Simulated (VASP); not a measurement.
# Si12HO24 (a cell with a defect) in VASP: a series of runs

Runs on Si12HO24 (a cell with a defect). Level: PBEsol. Tasks: single point.

Program: VASP 6.6.1. These are calculated values, not measurements. Logs are shortened: lines on timing, memory, paths and dates and some standing lists are left out, and cuts for length are marked.

## 1. The cell of the first run

The cell holds a defect, 37 atoms: a = 7.311 Å, b = 7.311 Å, c = 9.834 Å, α = 70.35°, β = 70.35°, γ = 71.25°.

## 2. Single point, PBEsol, collinear spin, ferromagnetic start

INCAR reads:

```
  PREC = Accurate
  ENCUT = 520
  EDIFF = 1E-7
  ISMEAR = -1
  SIGMA = 0.05
  LREAL = Auto
  LASPH = True
  NELM = 150
  ALGO = Normal
  ISIF = 2
  LWAVE = False
  LCHARG = True
  ISPIN = 2
  MAGMOM = 0 0 0 0 0 0 0 0 0 0 0 0 0 0 0 0 0 0 0 0 0 0 0 0 0 0 0 0 0 0 0 0 0 0 0 0 0.68
  LORBIT = 11
  GGA = PS
  LELF = True
  LVHAR = True
  NBANDS = 124
```

KPOINTS reads:

```
regular mesh
0
Gamma
  2 2 1
```

POSCAR reads:

```
Si12HO24
1.0
   -2.4585000000      4.2582470000      5.4100000000
    4.9170000000      0.0000000000      5.4100000000
    4.9170000000      8.5164940000      0.0000000000
Si O H
12 24 1
Direct
    0.0951768279      0.5575033939      0.9709880096
    0.4113984831      0.9603760086      0.0397303918
    0.0140495539      0.0189264165      0.2607849579
    0.0913426063      0.5767719963      0.4452466732
    0.3994250561      0.9437912100      0.5386546921
   -0.0396579542     -0.0141867778      0.7716406968
    0.6122802822      0.0847807159      0.2065943245
    0.8854710220      0.4415160390      0.2750246377
    0.4946426223      0.5136568232      0.5221737416
    0.5591718782      0.0986469758      0.7186652192
    0.9062176511      0.4189764339      0.7985212466
    0.4987811664      0.5107382421      0.0105050969
    0.3183888754      0.4480806255      1.0031618089
    0.2171090308      0.0567541855      0.1354895713
    0.8985298137      0.5217289664      0.0949144233
    0.5458944892      0.3231997807      0.1619500265
    0.9149146914      0.1958616487      0.3331027134
    0.5945462609      0.9711468999      0.0856543982
    0.2993325069      0.4969336668      0.4907028937
    0.1395739526      0.0224593191      0.6054321925
    0.9545887653      0.4938955231      0.6152678854
    0.5833431625      0.3187270778      0.6349538587
    0.8982262544      0.1738070173      0.8269636246
    0.5148257849      1.0218840117      0.5985144410
    0.8384320591      0.9699598078      0.2111842267
    0.6647990213      0.5172712190      0.3637555034
    0.4548383273      0.0242004897      0.3561777954
    0.0941767590      0.8018121504      0.3755385841
    0.4118477905      0.7098712483      0.5720135987
    0.0509279258      0.5278151426      0.2989300894
    0.7651208419      0.9561176055      0.7496073467
    0.7004809092      0.5314044882      0.8863364748
    0.3960045821      0.0964353439      0.8774872237
    0.0639844632      0.8006181246      0.8960070132
    0.4467090877      0.7168398957      0.0561384024
    0.0751502417      0.4632970781      0.8486933366
    0.7703266298      0.8314293776      0.4912771546
```

Potentials or basis: VASP PAW PBE potentials, release 64 (Si, O, H).

On the command line:

```
> cat potpaw_PBE.64/Si/POTCAR potpaw_PBE.64/O/POTCAR potpaw_PBE.64/H/POTCAR > POTCAR
> mpirun -np 1 vasp_std > vasp.out
```

OUTCAR:

```text
PREC = Accurate
   ENCUT = 520
   EDIFF = 1E-7
   ISMEAR = -1
   LREAL = Auto
   LASPH = True
   NELM = 150
   ISIF = 2
   ISPIN = 2
   LORBIT = 11
   GGA = PS

 ion  position               nearest neighbor table
   1  0.095  0.558  0.971-  15 1.57  36 1.64  34 1.65  13 1.66   8 2.84  12 3.00  11 3.07   6 3.13

   2  0.411  0.960  0.040-  14 1.52  18 1.58  33 1.59  35 1.67  10 2.90   3 2.99   7 3.03
   3  0.014  0.019  0.261-  17 1.54  14 1.61  28 1.67  25 1.69   8 2.96   2 2.99   7 3.02   4 3.10

   4  0.091  0.577  0.445-  28 1.56  19 1.60  21 1.66  30 1.73   3 3.10   8 3.13   9 3.14
   5  0.399  0.944  0.539-  24 1.50  29 1.61  27 1.64  20 1.76   9 3.04  10 3.06   7 3.08
   6  0.960  0.986  0.772-  23 1.53  31 1.60  34 1.66  20 1.72  10 2.96   1 3.13
   7  0.612  0.085  0.207-  27 1.56  16 1.60  25 1.60  18 1.72   3 3.02   2 3.03  12 3.08   5 3.08

   8  0.885  0.442  0.275-  26 1.57  30 1.64  15 1.65  17 1.66   1 2.84   3 2.96   9 3.09   4 3.13

   9  0.495  0.514  0.522-  29 1.54  22 1.58  19 1.61  26 1.63  10 2.99   5 3.04   8 3.09   4 3.14

  10  0.559  0.099  0.719-  22 1.58  31 1.59  33 1.61  24 1.62   2 2.90   6 2.96   9 2.99   5 3.06

  11  0.906  0.419  0.799-  32 1.58  36 1.63  21 1.64  23 1.74  12 3.02   1 3.07
  12  0.499  0.511  0.011-  13 1.56  32 1.58  35 1.61  16 1.70   1 3.00  11 3.02   7 3.08
  13  0.318  0.448  0.003-  12 1.56   1 1.66
  14  0.217  0.057  0.135-   2 1.52   3 1.61
  15  0.899  0.522  0.095-   1 1.57   8 1.65
  16  0.546  0.323  0.162-   7 1.60  12 1.70
  17  0.915  0.196  0.333-   3 1.54   8 1.66
  18  0.595  0.971  0.086-   2 1.58   7 1.72
[... 16 lines left out ...]
  35  0.447  0.717  0.056-  12 1.61   2 1.67
  36  0.075  0.463  0.849-  11 1.63   1 1.64
  37  0.770  0.831  0.491-

  LATTYP: Found a base centered monoclinic cell.
 ALAT       =    11.8848344441
 B/A-ratio  =     0.7165849811
 C/A-ratio  =     0.8274410722
 COS(beta)  =    -0.4137205361

  Lattice vectors:

 A1 = (   2.4585000000,  -4.2582470000,  -5.4100000000)
 A2 = (  -4.9170000000,   0.0000000000,  -5.4100000000)
 A3 = (   4.9170000000,   8.5164940000,   0.0000000000)

Analysis of symmetry for initial positions (statically):
=====================================================================
 Subroutine PRICEL returns:
 Original cell was already a primitive cell.

 Routine SETGRP: Setting up the symmetry group for a
 base centered monoclinic supercell.

 Subroutine GETGRP returns: Found  1 space group operations
 (whereof  1 operations were pure point group operations)
 out of a pool of  4 trial point group operations.

The static configuration has the point symmetry C_1 .

Analysis of symmetry for dynamics (positions and initial velocities):
=====================================================================
[... 235 lines left out ...]
  free energy    TOTEN  =      -291.36341772 eV

  energy without entropy =     -291.36341772  energy(sigma->0) =     -291.36341772

 E-fermi :   3.6381     XC(G=0):  -9.5001

 val. band max:        2.4501645016   @ k =   0.5000   0.0000   0.0000
 cond. band min:       5.1436418379   @ k =   0.0000   0.0000   0.0000
 fundamental gap:      2.6934773363
 Fermi energy:         3.6381418144

 spin component 1

 k-point     1 :       0.0000    0.0000    0.0000
  band No.  band energies     occupation
      1     -18.5499      1.00000
      2     -18.2235      1.00000
      3     -17.9464      1.00000
      4     -17.7635      1.00000
      5     -17.5406      1.00000
      6     -17.4842      1.00000
[... 433 lines left out ...]
    107      10.0439      0.00000
    108      10.1499      0.00000
 Fermi energy:         3.6381418144

 spin component 2

 k-point     1 :       0.0000    0.0000    0.0000
  band No.  band energies     occupation
      1     -18.5293      1.00000
      2     -18.2074      1.00000
      3     -17.9376      1.00000
      4     -17.7601      1.00000
      5     -17.5279      1.00000
      6     -17.4686      1.00000
[... 433 lines left out ...]
    107      10.0736      0.00000
    108      10.1596      0.00000
 [bands above 108 left out]

------------------------ aborting loop because EDIFF is reached ----------------------------------------

  FORCE on cell =-STRESS in cart. coord.  units (eV):
  Direction    XX          YY          ZZ          XY          YZ          ZX
  --------------------------------------------------------------------------------------
  -------------------------------------------------------------------------------------
  Total       25.6071452      6.6556009     15.8767994     -0.0710187      2.6883346     -1.9044859
  in kB       90.5489529     23.5347474     56.1416570     -0.2511280      9.5061701     -6.7344175
  external PRESSURE =      56.7417858 kB  Pullay stress =       0.0000000 kB

 VOLUME and BASIS-vectors are now :
 -----------------------------------------------------------------------------
  energy-cutoff  :      520.00
  volume of cell :      453.09
      direct lattice vectors                 reciprocal lattice vectors
    -2.458500000  4.258247000  5.410000000    -0.101688021  0.058709605  0.092421442
     4.917000000  0.000000000  5.410000000     0.101688021 -0.058709605  0.092421442
     4.917000000  8.516494000  0.000000000     0.050844011  0.088064408 -0.046210721

 POSITION                                       TOTAL-FORCE (eV/Angst)
 -----------------------------------------------------------------------------------
      7.28160      8.67470      3.53100        -1.293659     -2.437094      1.940286
      3.90610      2.09020      7.42130        -4.581118      1.089948     -0.473847
      1.34080      2.28080      0.17840        -3.344673      0.294653     -3.003888
      4.80070      4.18090      3.61450        -1.034549      0.479044     -1.790251
      6.30720      6.28830      7.26680         1.099866     -5.679091     -4.970379
      6.28040     10.66105     10.52870        -4.652158      0.437916      1.220556
[... 29 lines left out ...]
      6.26630      7.54790      2.91300        -1.080734     -0.348547     -0.250294
      4.60990      7.46420      8.66550        -0.185279      0.001792     -0.169786
 -----------------------------------------------------------------------------------
    total drift:                               -0.005719     -0.004462     -0.007052

  FREE ENERGIE OF THE ION-ELECTRON SYSTEM (eV)
  ---------------------------------------------------
  free  energy   TOTEN  =      -291.3634177249 eV

  energy  without entropy=     -291.3634177249  energy(sigma->0) =     -291.36341772

 total charge

# of ion       s       p       d       tot
------------------------------------------
    1        0.654   0.996   0.000   1.650
    2        0.676   1.083   0.000   1.759
    3        0.655   1.009   0.000   1.664
    4        0.638   0.972   0.000   1.610
    5        0.653   1.019   0.000   1.672
    6        0.653   1.007   0.000   1.660
[... 29 lines left out ...]
   36        1.543   3.670   0.000   5.213
   37        0.394   0.003   0.000   0.397
--------------------------------------------------
tot         45.449 100.520   0.000 145.969

 magnetization (x)

# of ion       s       p       d       tot
------------------------------------------
    1        0.000   0.000   0.000   0.000
    2        0.000   0.000   0.000   0.000
    3       -0.000  -0.001   0.000  -0.001
    4       -0.001  -0.002   0.000  -0.003
    5       -0.001  -0.001   0.000  -0.002
    6       -0.000   0.000   0.000   0.000
[... 29 lines left out ...]
   36        0.000   0.000   0.000   0.000
   37        0.347   0.001   0.000   0.347
--------------------------------------------------
tot          0.358   0.148   0.000   0.506
```

Run time: 9.1 min. Hardware: 1 thread of Intel Xeon 6975P-C (Granite Rapids), shared host; peak memory 0.85 GiB.

Results:

```yaml
Free_energy: -291.3634 eV
Pressure: 5.7 GPa
Largest_force: 7.627 eV/Å
Band_gap_on_the_k_mesh: 2.69 eV
Net_moment: 1.00 μB per cell
Site_moments: Si +0.00, -0.00; O +0.00, +0.02, +0.04, +0.01, +0.06, -0.00; H +0.35 μB
Valence_electrons_inside_the_program's_atomic_spheres: Si 1.65, 1.76, 1.66, 1.61, 1.67, 1.68, 1.72, 1.71, 1.59, 1.69; O 5.23, 5.31, 5.19, 5.25, 5.20, 5.26, 5.09, 5.28, 5.24, 5.29, 5.14, 5.27, 5.18, 5.21; H 0.40
```

Forces in eV/Å, atoms in the order of the input:
```
Si  -1.294 -2.437  1.940
Si  -4.581  1.090 -0.474
Si  -3.345  0.295 -3.004
Si  -1.035  0.479 -1.790
Si   1.100 -5.679 -4.970
Si  -4.652  0.438  1.221
Si  -2.302 -2.510 -0.584
Si  -0.215  0.326  0.153
Si  -2.334 -2.495 -0.820
Si   0.010  0.132 -0.489
Si  -3.494 -0.426 -0.160
Si   1.521  4.429  0.571
O    0.956 -3.163 -1.777
O    4.341 -0.390 -2.404
O    1.208  2.377 -1.548
O   -0.237 -1.022  1.766
O    2.581  0.280  1.594
O    1.204  1.560  1.779
O   -1.965  0.141 -0.690
O   -0.493  1.385  0.230
O    0.708 -1.045 -0.350
O    0.708  0.791  0.684
O    5.373  0.830  3.819
O    1.530  3.395  2.328
O   -0.183  1.362  2.250
O    1.697  0.005  0.082
O    1.510  1.714 -1.966
O    2.524 -1.723  2.283
O    1.638  1.914  1.626
O    0.479  2.082 -0.673
O   -1.217  0.363 -0.337
O   -0.601 -1.410 -0.307
O   -1.033 -1.890  0.413
O   -0.557 -0.020 -0.241
O    1.713 -0.831  0.266
O   -1.081 -0.349 -0.250
H   -0.185  0.002 -0.170
```

Stress tensor (GPa, compression positive):
```
 9.05 -0.03 -0.67
-0.03  2.35  0.95
-0.67  0.95  5.61
```

Caveat: the k points lie up to 0.70 Å⁻¹ apart; the PAW data sets were made with another functional, which shifts forces and pressure a little.

(Part 1 of 4 ends here.)
